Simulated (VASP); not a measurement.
# SrAl2H2 (P-3m1) in VASP: notebook

Runs on SrAl2H2. Level: PBEsol. Tasks: single point.

All numbers are computed with VASP 6.6.1; they aren't measurements. Logs are shortened: lines on timing, memory, paths and dates and some standing lists are left out, and cuts for length are marked.

## (1) The cell of the first run

Symmetry: P-3m1, No. 164, trigonal system. Conventional cell: a = 4.344 Å, b = 4.344 Å, c = 4.910 Å, α = 90.00°, β = 90.00°, γ = 120.00°. Sr (site symmetry -3m) has 6 H at 2.55 Å and 6 Al at 3.37 Å within 3.4 Å. Within 2.4 Å of Al (site symmetry 3m) lie 1 H at 1.77 Å. H (site symmetry 3m) has 1 Al at 1.77 Å within 2.4 Å.

## (2) Single point, PBEsol (strain -0.040 along x and y, +0.040 along z)

The input, INCAR:

```
SYSTEM = SrAl2H2
PREC     = Accurate       ! precision mode
ENCUT    = 520            ! plane-wave cutoff, eV
EDIFF    = 1E-7           ! SCF threshold, eV
ISMEAR   = 0              ! smearing method
SIGMA    = 0.15           ! smearing width, eV
LREAL    = .FALSE.        ! projectors in reciprocal space
LASPH    = .TRUE.         ! aspherical terms in the spheres
NELM     = 80             ! most SCF steps
ALGO     = Normal         ! electronic algorithm
ISIF     = 2              ! what is computed and relaxed
LWAVE    = .FALSE.        ! write WAVECAR
LCHARG   = .FALSE.        ! write CHGCAR
GGA      = PS             ! functional
NBANDS   = 17             ! bands
```

The input, KPOINTS:

```
Automatic mesh
0
G
  12 12 10
  0 0 0
```

The input, POSCAR:

```
SrAl2H2
1.0
    4.3442860214      0.0000000000      0.0000000000
   -2.1721430107      3.7622620558      0.0000000000
    0.0000000000      0.0000000000      4.9102560000
Sr Al H
1 2 2
Direct
    0.0000000000      0.0000000000      0.0000000000
    0.3333333333      0.6666666667      0.4589000000
    0.6666666667      0.3333333333      0.5411000000
    0.3333333333      0.6666666667      0.0976000000
    0.6666666667      0.3333333333      0.9024000000
```

Potentials or basis: VASP PAW PBE potentials, release 64 (Sr_sv, Al, H).

On the command line:

```sh
cat potpaw_PBE.64/Sr_sv/POTCAR potpaw_PBE.64/Al/POTCAR potpaw_PBE.64/H/POTCAR > POTCAR
mpirun -np 1 vasp_std > vasp.out
```

OUTCAR:

```text
SYSTEM = SrAl2H2
   PREC = Accurate
   ENCUT = 520
   EDIFF = 1E-7
   ISMEAR = 0
   LREAL = .FALSE.
   LASPH = .TRUE.
   NELM = 80
   ISIF = 2
   GGA = PS

 ion  position               nearest neighbor table
   1  0.000  0.000  0.000-   4 2.55   5 2.55   4 2.55   5 2.55   5 2.55   4 2.55   2 3.37   3 3.37
                             2 3.37   3 3.37   2 3.37   3 3.37   3 3.65   2 3.65   2 3.65   3 3.65
   2  0.333  0.667  0.459-   4 1.77   3 2.54   3 2.54   3 2.54   1 3.37   1 3.37   1 3.37   1 3.65
                             1 3.65   1 3.65
   3  0.667  0.333  0.541-   5 1.77   2 2.54   2 2.54   2 2.54   1 3.37   1 3.37   1 3.37   1 3.65
                             1 3.65   1 3.65
   4  0.333  0.667  0.098-   2 1.77   1 2.55   1 2.55   1 2.55
   5  0.667  0.333  0.902-   3 1.77   1 2.55   1 2.55   1 2.55

  LATTYP: Found a hexagonal cell.
 ALAT       =     4.3442860214
 C/A-ratio  =     1.1302791703

  Lattice vectors:

 A1 = (   4.3442860214,   0.0000000000,   0.0000000000)
 A2 = (  -2.1721430107,   3.7622620558,   0.0000000000)
 A3 = (   0.0000000000,   0.0000000000,   4.9102560000)

Analysis of symmetry for initial positions (statically):
=====================================================================
 Subroutine PRICEL returns:
 Original cell was already a primitive cell.

 Routine SETGRP: Setting up the symmetry group for a
 hexagonal supercell.

 Subroutine GETGRP returns: Found 12 space group operations
 (whereof 12 operations were pure point group operations)
 out of a pool of 24 trial point group operations.

The static configuration has the point symmetry D_3d.

Analysis of symmetry for dynamics (positions and initial velocities):
=====================================================================
 Subroutine PRICEL returns:
 Original cell was already a primitive cell.

 Routine SETGRP: Setting up the symmetry group for a
 hexagonal supercell.

 Subroutine GETGRP returns: Found 12 space group operations
 (whereof 12 operations were pure point group operations)
 out of a pool of 24 trial point group operations.

The dynamic configuration has the point symmetry D_3d.

 Subroutine INISYM returns: Found 12 space group operations
 (whereof 12 operations are pure point group operations),
 and found     1 'primitive' translations

----------------------------------------------------------------------------------------

                                     Primitive cell

  volume of cell :      80.2549

  direct lattice vectors                    reciprocal lattice vectors
     4.344286021  0.000000000  0.000000000     0.230187422  0.132898770  0.000000000
    -2.172143011  3.762262056  0.000000000     0.000000000  0.265797540  0.000000000
     0.000000000  0.000000000  4.910256000     0.000000000  0.000000000  0.203655369

  length of vectors
     4.344286021  4.344286021  4.910256000     0.265797540  0.265797540  0.203655369

  position of ions in fractional coordinates (direct lattice)
     0.000000000  0.000000000  0.000000000
     0.333333333  0.666666667  0.458900000
     0.666666667  0.333333333  0.541100000
     0.333333333  0.666666667  0.097600000
     0.666666667  0.333333333  0.902400000

  ion indices of the primitive-cell ions
   primitive index   ion index
                 1           1
                 2           2
                 3           3
                 4           4
                 5           5

----------------------------------------------------------------------------------------

 KPOINTS: Automatic mesh

Automatic generation of k-mesh.
 Grid dimensions read from file:
 generate k-points for:   12   12   10

 Generating k-lattice:

  Cartesian coordinates                     Fractional coordinates (reciprocal lattice)
     0.019182285  0.011074898  0.000000000     0.083333333  0.000000000  0.000000000
     0.000000000  0.022149795  0.000000000     0.000000000  0.083333333  0.000000000
     0.000000000  0.000000000  0.020365537     0.000000000  0.000000000  0.100000000

  Length of vectors
     0.022149795  0.022149795  0.020365537

  Shift w.r.t. Gamma in fractional coordinates (k-lattice)
     0.000000000  0.000000000  0.000000000

 Subroutine IBZKPT returns following result:
 ===========================================

 Found    162 irreducible k-points:

 Following reciprocal coordinates:
            Coordinates               Weight
  0.000000  0.000000  0.000000      1.000000
  0.083333  0.000000  0.000000      6.000000
  0.166667  0.000000  0.000000      6.000000
  0.250000  0.000000  0.000000      6.000000
  0.333333  0.000000  0.000000      6.000000
  0.416667  0.000000  0.000000      6.000000
[... 16 lines left out ...]
  0.166667  0.000000  0.100000      6.000000
  0.000000  0.166667  0.100000      6.000000
 [... further k-points ...]
   k-points           NKPTS =    162   k-points in BZ     NKDIM =    162   number of bands    NBANDS=     17
   number of dos      NEDOS =    301   number of ions     NIONS =      5
   total plane-waves  NPLWV =  40960
   dimension x,y,z NGX =    32 NGY =   32 NGZ =   40
   dimension x,y,z NGXF=    64 NGYF=   64 NGZF=   80
   ions per type =               1   2   2
   NGX,Y,Z   is equivalent  to a cutoff of  12.25, 12.25, 13.54 a.u.
   NGXF,Y,Z  is equivalent  to a cutoff of  24.49, 24.49, 27.09 a.u.
 SYSTEM =  SrAl2H2
   PREC   = accura    normal or accurate (medium, high low for compatibility)
   ISTART =      0    job   : 0-new  1-cont  2-samecut
   ICHARG =      2    charge: 1-file 2-atom 10-const
   ISPIN  =      1    spin polarized calculation?
   LNONCOLLINEAR =      F non collinear calculations
   LSORBIT =      F    spin-orbit coupling
   LASPH  =      T    aspherical Exc in radial PAW
   ENCUT  =  520.0 eV  38.22 Ry    6.18 a.u.   8.08  8.08  9.13*2*pi/ulx,y,z
   NELM   =     80;   NELMIN=  2; NELMDL= -5     # of ELM steps
   EDIFF  = 0.1E-06   stopping-criterion for ELM
   LREAL  =      F    real-space projection
   EDIFFG = 0.1E-05   stopping-criterion for IOM
   NSW    =      0    number of steps for IOM
   IBRION =     -1    ionic relax: 0-MD 1-quasi-New 2-CG
   NFREE  =      0    steps in history (QN), initial steepest desc. (CG)
   ISIF   =      2    stress and relaxation
   ISYM   =      2    0-nonsym 1-usesym 2-fastsym
   POTIM  = 0.5000    time-step for ionic-motion
   TEBEG  =    0.0;   TEEND  =   0.0 temperature during run
   PSTRESS=    0.0 pullay stress
   NELECT =      18.0000    total number of electrons
   NUPDOWN=      -1.0000    fix difference up-down
   EMIN   =  10.00;   EMAX   =-10.00  energy-range for DOS
   EFERMI =   0.00;   METHOD = LEGACY
   ISMEAR =     0;   SIGMA  =   0.15  broadening in eV -4-tet -1-fermi 0-gaus
   EFERMI_NEDOS =   21; number of points for ismear=-14 and -15
   IALGO  =     38    algorithm
   IMIX   =      4    mixing-type and parameters
     AMIX     =   0.40;   BMIX     =  1.00
     AMIX_MAG =   1.60;   BMIX_MAG =  1.00
  volume/ion in A,a.u.               =      16.05       108.32
  Fermi-wavevector in a.u.,A,eV,Ry     =   0.994661  1.879637 13.460934  0.989351
  Thomas-Fermi vector in A             =   2.126628
   LORBIT       =      0    0 simple, 1 ext, 2 COOP (PROOUT), +10 PAW based schemes
   GGA     = PS    functional components
   LHFCALC =     F    Hartree Fock is set to
   AEXX    =    0.0000 exact exchange contribution
   IVDW    =     0    specifies the selected vdW correction
   LEPSILON=     F    determine dielectric tensor
   LRPA    =     F    only Hartree local field effects (RPA)
 non-spin polarized calculation
 Gauss-broadening in eV      SIGMA  =   0.15
  energy-cutoff  :      520.00
  volume of cell :       80.25
 maximum number of plane-waves:      2182
   NGX = 17   NGY = 17   NGZ = 19

 number of electron      18.0000001 magnetization

 Free energy of the ion-electron system (eV)
  ---------------------------------------------------
  ext. energy  EPLUGINS =         0.00000000
  ---------------------------------------------------
  free energy    TOTEN  =       -18.02927418 eV

  energy without entropy =      -18.02376780  energy(sigma->0) =      -18.02652099

 E-fermi :   4.2219     XC(G=0):  -9.3563

 val. band max:        4.2088066927   @ k =   0.0000   0.0833   0.3000
 cond. band min:       4.2802622251   @ k =   0.3333   0.0000   0.0000
 fundamental gap:      0.0714555324
 Fermi energy:         4.2219391861

 k-point     1 :       0.0000    0.0000    0.0000
  band No.  band energies     occupation
      1     -31.2037      2.00000
      2     -13.3065      2.00000
      3     -13.2056      2.00000
      4     -13.2056      2.00000
      5      -4.6384      2.00000
      6       0.1436      2.00000
[... 9 lines left out ...]
     16       8.4950      0.00000
     17       8.5829      0.00000

 k-point     2 :       0.0833    0.0000    0.0000
  band No.  band energies     occupation
      1     -31.2031      2.00000
      2     -13.3043      2.00000
      3     -13.2212      2.00000
      4     -13.2084      2.00000
      5      -4.5579      2.00000
      6       0.0387      2.00000
[... 9 lines left out ...]
     16       8.6815      0.00000
     17       8.7933      0.00000

 k-point     3 :       0.1667    0.0000    0.0000
  band No.  band energies     occupation
      1     -31.2012      2.00000
      2     -13.2985      2.00000
      3     -13.2630      2.00000
      4     -13.2159      2.00000
      5      -4.3232      2.00000
      6      -0.2500      2.00000
[... 9 lines left out ...]
     16       9.0643      0.00000
     17       9.2972      0.00000

 k-point     4 :       0.2500    0.0000    0.0000
  band No.  band energies     occupation
      1     -31.1987      2.00000
      2     -13.3194      2.00000
      3     -13.2901      2.00000
      4     -13.2262      2.00000
      5      -3.9537      2.00000
      6      -0.6630      2.00000
[... 9 lines left out ...]
     16       9.5721      0.00000
     17      10.1751      0.00000
[... 343 lines left out ...]
      1     -31.2030      2.00000
      2     -13.3093      2.00000
      3     -13.2208      2.00000
      4     -13.2081      2.00000
      5      -4.4939      2.00000
      6      -0.4108      2.00000
[... 9 lines left out ...]
     16       8.4804      0.00000
     17       9.1403      0.00000

 k-point    23 :       0.1667    0.0000    0.1000
  band No.  band energies     occupation
      1     -31.2011      2.00000
      2     -13.3034      2.00000
      3     -13.2623      2.00000
      4     -13.2156      2.00000
      5      -4.2600      2.00000
      6      -0.5250      2.00000
[... 9 lines left out ...]
     16       8.9607      0.00000
     17       9.2169      0.00000

 k-point    24 :       0.0000    0.1667    0.1000
  band No.  band energies     occupation
      1     -31.2011      2.00000
      2     -13.3031      2.00000
      3     -13.2626      2.00000
      4     -13.2156      2.00000
      5      -4.2649      2.00000
      6      -0.4626      2.00000
[... 9 lines left out ...]
     16       8.9038      0.00000
     17       9.3083      0.00000

 [... further k-points ...]
[... 5 lines left out ...]
  --------------------------------------------------------------------------------------
  -------------------------------------------------------------------------------------
  Total        2.2883467      2.2883467     -2.2369223      0.0000000      0.0000000     -0.0000000
  in kB       45.6836521     45.6836521    -44.6570353      0.0000000      0.0000000     -0.0000000
  external PRESSURE =      15.5700897 kB  Pullay stress =       0.0000000 kB

 VOLUME and BASIS-vectors are now :
 -----------------------------------------------------------------------------
  energy-cutoff  :      520.00
  volume of cell :       80.25
      direct lattice vectors                 reciprocal lattice vectors
     4.344286021  0.000000000  0.000000000     0.230187422  0.132898770  0.000000000
    -2.172143011  3.762262056  0.000000000     0.000000000  0.265797540  0.000000000
     0.000000000  0.000000000  4.910256000     0.000000000  0.000000000  0.203655369

 POSITION                                       TOTAL-FORCE (eV/Angst)
 -----------------------------------------------------------------------------------
      0.00000      0.00000      0.00000        -0.000000      0.000000      0.000000
     -0.00000      2.50817      2.25332         0.000000      0.000000     -0.230946
      2.17214      1.25409      2.65694         0.000000     -0.000000      0.230946
     -0.00000      2.50817      0.47924        -0.000000      0.000000      0.320825
      2.17214      1.25409      4.43102         0.000000      0.000000     -0.320825
 -----------------------------------------------------------------------------------
    total drift:                                0.000000     -0.000000      0.000000

  FREE ENERGIE OF THE ION-ELECTRON SYSTEM (eV)
  ---------------------------------------------------
  free  energy   TOTEN  =       -18.0292741827 eV

  energy  without entropy=      -18.0237677985  energy(sigma->0) =      -18.02652099
```

It took 9.7 min on 1 thread of Oxide Virtual Turin-like, shared host; peak memory 0.33 GiB.

What came out:

| Property | Result |
| --- | --- |
| Free energy | -18.0293 eV |
| Pressure | 1.6 GPa |
| Largest force | 0.321 eV/Å |
| Band gap on the k mesh | zero (band 9 reaches 4.86 eV, above the bottom of band 10 at 3.83 eV) |

Forces on the atoms (eV/Å):
```
Sr   0.000  0.000  0.000
Al   0.000  0.000 -0.231
Al   0.000  0.000  0.231
H    0.000  0.000  0.321
H    0.000  0.000 -0.321
```

Caveat: the cell differs from its parent crystal (strain -0.040 along x and y, +0.040 along z); the PAW data sets were made with another functional, which shifts forces and pressure a little.

## (3) Single point, PBEsol (strain +0.000 along x and y, -0.040 along z)

The input, INCAR:

```
PREC = Accurate
ENCUT = 520
EDIFF = 1E-6
ISMEAR = 0
SIGMA = 0.15
LREAL = F
LASPH = T
NELM = 80
ALGO = Normal
ISIF = 2
LWAVE = F
LCHARG = F
GGA = PS
NBANDS = 17
```

The input, KPOINTS:

```
Automatic mesh
0
Gamma
  12 12 10
```

POSCAR: that of step 2 with these lines changed.

```diff
@@ -2,5 +2,5 @@
 1.0
-    4.3442860214      0.0000000000      0.0000000000
-   -2.1721430107      3.7622620558      0.0000000000
-    0.0000000000      0.0000000000      4.9102560000
+    4.5252979390      0.0000000000      0.0000000000
+   -2.2626489695      3.9190229748      0.0000000000
+    0.0000000000      0.0000000000      4.5325440000
 Sr Al H
```

Potentials or basis: VASP PAW PBE potentials, release 64 (Sr_sv, Al, H).

On the command line:

```sh
cat potpaw_PBE.64/Sr_sv/POTCAR potpaw_PBE.64/Al/POTCAR potpaw_PBE.64/H/POTCAR > POTCAR
mpirun -np 1 vasp_std > vasp.out
```

Run time: 11 min. Hardware: 1 thread of Oxide Virtual Turin-like, shared host; peak memory 0.34 GiB.

Results (log left out):

| Item | Value |
| --- | --- |
| Free energy | -18.1088 eV |
| Pressure | 1.1 GPa |
| Largest force | 0.707 eV/Å |
| Band gap on the k mesh | zero (band 9 reaches 4.65 eV, above the bottom of band 10 at 4.08 eV) |

Forces on the atoms (eV/Å):
```
Sr   0.000  0.000  0.000
Al   0.000  0.000  0.680
Al   0.000  0.000 -0.680
H    0.000  0.000 -0.707
H    0.000  0.000  0.707
```

Stress tensor (GPa, compression positive):
```
-0.74  0.00  0.00
 0.00 -0.74  0.00
 0.00  0.00  4.76
```

Levels at points of the mesh, in eV from the Fermi level:
```
           k point  band 6  band 7  band 8  band 9  band 10  band 11  band 12  band 13
(0.00, 0.00, 0.00)   -4.28   -3.11   -0.68   -0.68     0.50     2.72     2.72     3.91
(0.50, 0.00, 0.00)   -6.51   -2.78   -1.64   -1.02    -0.14     2.39     2.69     2.85
(0.00, 0.00, 0.50)   -6.98   -2.48    0.43    0.43     1.00     1.00     1.64     1.75
(0.50, 0.00, 0.50)   -5.72   -4.18   -3.65   -1.41     1.46     2.86     3.78     4.72
```

Caveat: the cell differs from its parent crystal (strain +0.000 along x and y, -0.040 along z); the PAW data sets were made with another functional, which shifts forces and pressure a little.
